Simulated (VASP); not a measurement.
# Cd15InTe16 (a cell with a defect) in VASP: notebook, part 2 of 2

VASP 6.6.1. Earlier steps stand in the parts before.

### 3 Single point, PBE

INCAR reads:

```
SYSTEM = Cd15InTe16
PREC = Accurate ; ENCUT = 400
EDIFF = 1E-6 ; ISMEAR = 0
SIGMA = 0.01 ; LREAL = Auto
LASPH = .True. ; NELM = 120
ALGO = Normal ; ISIF = 2
LWAVE = .False. ; LCHARG = .False.
GGA = PE ; NELECT = 288.0
NBANDS = 166 ; GGA_COMPAT = .False.
```

KPOINTS reads:

```
Automatic mesh
0
Gamma
  1 1 1
  0.25 0.25 0.25
```

POSCAR reads:

```
Cd15InTe16
1.0
   -6.5562488700      6.5562488700     -6.5562488700
    6.5562488700      6.5562488700      6.5562488700
    6.5562488700     -6.5562488700     -6.5562488700
Cd In Te
15 1 16
Direct
    0.0000000000      0.0000000000      0.0000000000
    0.0000000000      0.2500000000      0.7500000000
    0.0000000000      0.5000000000      0.5000000000
    0.0000000000      0.7500000000      0.2500000000
    0.2500000000      0.0000000000      0.7500000000
    0.2500000000      0.2500000000      0.5000000000
    0.2500000000      0.7500000000      0.0000000000
    0.5000000000      0.0000000000      0.5000000000
    0.5000000000      0.2500000000      0.2500000000
    0.5000000000      0.5000000000      0.0000000000
    0.5000000000      0.7500000000      0.7500000000
    0.7500000000      0.0000000000      0.2500000000
    0.7500000000      0.2500000000      0.0000000000
    0.7500000000      0.5000000000      0.7500000000
    0.7500000000      0.7500000000      0.5000000000
    0.2500000000      0.5000000000      0.2500000000
    0.0000000000      0.0000000000      0.7500000000
    0.0000000000      0.2500000000      0.5000000000
    0.0000000000      0.5000000000      0.2500000000
    0.0000000000      0.7500000000      0.0000000000
    0.2500000000      0.0000000000      0.5000000000
    0.2500000000      0.2500000000      0.2500000000
    0.2500000000      0.5000000000      0.0000000000
    0.2500000000      0.7500000000      0.7500000000
    0.5000000000      0.0000000000      0.2500000000
    0.5000000000      0.2500000000      0.0000000000
    0.5000000000      0.5000000000      0.7500000000
    0.5000000000      0.7500000000      0.5000000000
    0.7500000000      0.0000000000      0.0000000000
    0.7500000000      0.2500000000      0.7500000000
    0.7500000000      0.5000000000      0.5000000000
    0.7500000000      0.7500000000      0.2500000000
```

Potentials or basis: VASP PAW PBE potentials, release 64 (Cd, In_d, Te).

Command:

```console
$ cat potpaw_PBE.64/Cd/POTCAR potpaw_PBE.64/In_d/POTCAR potpaw_PBE.64/Te/POTCAR > POTCAR
$ mpirun -np 1 vasp_std > vasp.out
```

Wall time 3.5 min (1 thread of Intel Xeon 6975P-C (Granite Rapids), shared host); peak memory 0.99 GiB.

The run converged. Its results:

* Free energy: -80.3495 eV
* Largest force: 0.216 eV/Å

Forces on the atoms (eV/Å):
```
Cd  -0.108 -0.108  0.153
Cd  -0.108 -0.153  0.108
Cd   0.108 -0.108 -0.153
Cd   0.108  0.153  0.108
Cd   0.000  0.000  0.000
Cd   0.153 -0.108 -0.108
Cd   0.153  0.108  0.108
Cd   0.108  0.108  0.153
Cd  -0.108  0.153 -0.108
Cd  -0.108  0.108 -0.153
Cd   0.108 -0.153 -0.108
Cd   0.000  0.000  0.000
Cd  -0.153 -0.108  0.108
Cd   0.000  0.000  0.000
Cd  -0.153  0.108 -0.108
In   0.000  0.000  0.000
Te   0.044 -0.019  0.019
Te   0.019  0.044 -0.019
Te  -0.096  0.096 -0.096
Te   0.019  0.019 -0.044
Te  -0.044  0.019  0.019
Te   0.096  0.096  0.096
Te   0.096 -0.096 -0.096
Te  -0.044 -0.019 -0.019
Te   0.019 -0.044  0.019
Te   0.044  0.019 -0.019
Te   0.019 -0.019  0.044
Te  -0.096 -0.096  0.096
Te  -0.019  0.044  0.019
Te  -0.019 -0.019 -0.044
Te  -0.019  0.019  0.044
Te  -0.019 -0.044 -0.019
```

Levels at points of the mesh, in eV from the Fermi level:
```tsv
k point	band 141	band 142	band 143	band 144	band 145	band 146	band 147	band 148
(0.25, 0.25, 0.25)	-0.06	-0.06	-0.06	-0.06	1.61	2.21	2.21	2.21
```

Caveat: the k points lie up to 0.68 Å⁻¹ apart; the cell carries a net charge on a neutralising background, which shifts energy and pressure; the cell is charged against a uniform background, so pressure and absolute levels hang on convention; spin-orbit coupling is left out, which moves the levels of the heavy elements.

### 4 Single point, PBE

INCAR reads:

```
PREC = Accurate
ENCUT = 400
EDIFF = 1E-6
ISMEAR = 0
SIGMA = 0.01
LREAL = Auto
LASPH = T
NELM = 120
ALGO = Normal
ISIF = 2
LWAVE = F
LCHARG = T
GGA = PE
LELF = T
LVHAR = T
NBANDS = 166
NELECT = 290.0
GGA_COMPAT = F
```

KPOINTS is that of step 3.

POSCAR, as its differences from that of step 3:

```diff
@@ -2,5 +2,5 @@
 1.0
-   -6.5562488700      6.5562488700     -6.5562488700
-    6.5562488700      6.5562488700      6.5562488700
-    6.5562488700     -6.5562488700     -6.5562488700
+   -6.5562488702      6.5562488702     -6.5562488702
+    6.5562488702      6.5562488702      6.5562488702
+    6.5562488702     -6.5562488702     -6.5562488702
 Cd In Te
```

Command:

```console
$ cat potpaw_PBE.64/Cd/POTCAR potpaw_PBE.64/In_d/POTCAR potpaw_PBE.64/Te/POTCAR > POTCAR
$ mpirun -np 1 vasp_std > vasp.out
```

It took 3.9 min on 1 thread of Intel Xeon 6975P-C (Granite Rapids), shared host; peak memory 0.98 GiB.

The run converged. Its results:

```
Free energy   : -73.0528 eV
Largest force : 0.729 eV/Å
```

Forces on the atoms (eV/Å):
```
Cd   0.012  0.012 -0.051
Cd   0.012  0.051 -0.012
Cd  -0.012  0.012  0.051
Cd  -0.012 -0.051 -0.012
Cd   0.000  0.000  0.000
Cd  -0.051  0.012  0.012
Cd  -0.051 -0.012 -0.012
Cd  -0.012 -0.012 -0.051
Cd   0.012 -0.051  0.012
Cd   0.012 -0.012  0.051
Cd  -0.012  0.051  0.012
Cd   0.000  0.000  0.000
Cd   0.051  0.012 -0.012
Cd   0.000  0.000  0.000
Cd   0.051 -0.012  0.012
In   0.000  0.000  0.000
Te   0.042  0.088 -0.088
Te  -0.088  0.042  0.088
Te   0.421 -0.421  0.421
Te  -0.088 -0.088 -0.042
Te  -0.042 -0.088 -0.088
Te  -0.421 -0.421 -0.421
Te  -0.421  0.421  0.421
Te  -0.042  0.088  0.088
Te  -0.088 -0.042 -0.088
Te   0.042 -0.088  0.088
Te  -0.088  0.088  0.042
Te   0.421  0.421 -0.421
Te   0.088  0.042 -0.088
Te   0.088  0.088 -0.042
Te   0.088 -0.088  0.042
Te   0.088 -0.042  0.088
```

Levels at points of the mesh, in eV from the Fermi level:
```csv
k point,band 141,band 142,band 143,band 144,band 145,band 146,band 147,band 148,band 149,band 150
"(0.25, 0.25, 0.25)",-2.07,-2.06,-2.06,-2.06,-0.09,0.22,0.22,0.22,0.89,1.18
```

Caveat: the k points lie up to 0.68 Å⁻¹ apart; the cell carries a net charge on a neutralising background, which shifts energy and pressure; the cell is charged against a uniform background, so pressure and absolute levels hang on convention; spin-orbit coupling is left out, which moves the levels of the heavy elements.

### 5 Single point, PBE

INCAR reads:

```
SYSTEM = Cd15InTe16
ALGO = Normal
EDIFF = 1E-6
ENCUT = 400
GGA = PE
GGA_COMPAT = .False.
ISIF = 2
ISMEAR = 0
LASPH = .True.
LCHARG = .True.
LELF = .True.
LREAL = Auto
LVHAR = .True.
LWAVE = .False.
NBANDS = 166
NELECT = 288.0
NELM = 120
PREC = Accurate
SIGMA = 0.01
```

KPOINTS is that of step 4.

POSCAR is that of step 4.

Command:

```console
$ cat potpaw_PBE.64/Cd/POTCAR potpaw_PBE.64/In_d/POTCAR potpaw_PBE.64/Te/POTCAR > POTCAR
$ mpirun -np 1 vasp_std > vasp.out
```

Wall time 3.4 min (1 thread of Intel Xeon 6975P-C (Granite Rapids), shared host); peak memory 0.99 GiB.

The run converged. Its results:

| Property | Result |
| --- | --- |
| Free energy | -80.3495 eV |
| Largest force | 0.216 eV/Å |

Forces in eV/Å, atoms in the order of the input:
```
Cd  -0.108 -0.108  0.153
Cd  -0.108 -0.153  0.108
Cd   0.108 -0.108 -0.153
Cd   0.108  0.153  0.108
Cd   0.000  0.000  0.000
Cd   0.153 -0.108 -0.108
Cd   0.153  0.108  0.108
Cd   0.108  0.108  0.153
Cd  -0.108  0.153 -0.108
Cd  -0.108  0.108 -0.153
Cd   0.108 -0.153 -0.108
Cd   0.000  0.000  0.000
Cd  -0.153 -0.108  0.108
Cd   0.000  0.000  0.000
Cd  -0.153  0.108 -0.108
In   0.000  0.000  0.000
Te   0.044 -0.019  0.019
Te   0.019  0.044 -0.019
Te  -0.096  0.096 -0.096
Te   0.019  0.019 -0.044
Te  -0.044  0.019  0.019
Te   0.096  0.096  0.096
Te   0.096 -0.096 -0.096
Te  -0.044 -0.019 -0.019
Te   0.019 -0.044  0.019
Te   0.044  0.019 -0.019
Te   0.019 -0.019  0.044
Te  -0.096 -0.096  0.096
Te  -0.019  0.044  0.019
Te  -0.019 -0.019 -0.044
Te  -0.019  0.019  0.044
Te  -0.019 -0.044 -0.019
```

Levels at points of the mesh, in eV from the Fermi level:
| k point | band 142 | band 143 | band 144 | band 145 | band 146 | band 147 |
| --- | --- | --- | --- | --- | --- | --- |
| (0.25, 0.25, 0.25) | -0.06 | -0.06 | -0.06 | 1.61 | 2.21 | 2.21 |

Caveat: the k points lie up to 0.68 Å⁻¹ apart; the cell carries a net charge on a neutralising background, which shifts energy and pressure; the cell is charged against a uniform background, so pressure and absolute levels hang on convention; spin-orbit coupling is left out, which moves the levels of the heavy elements.
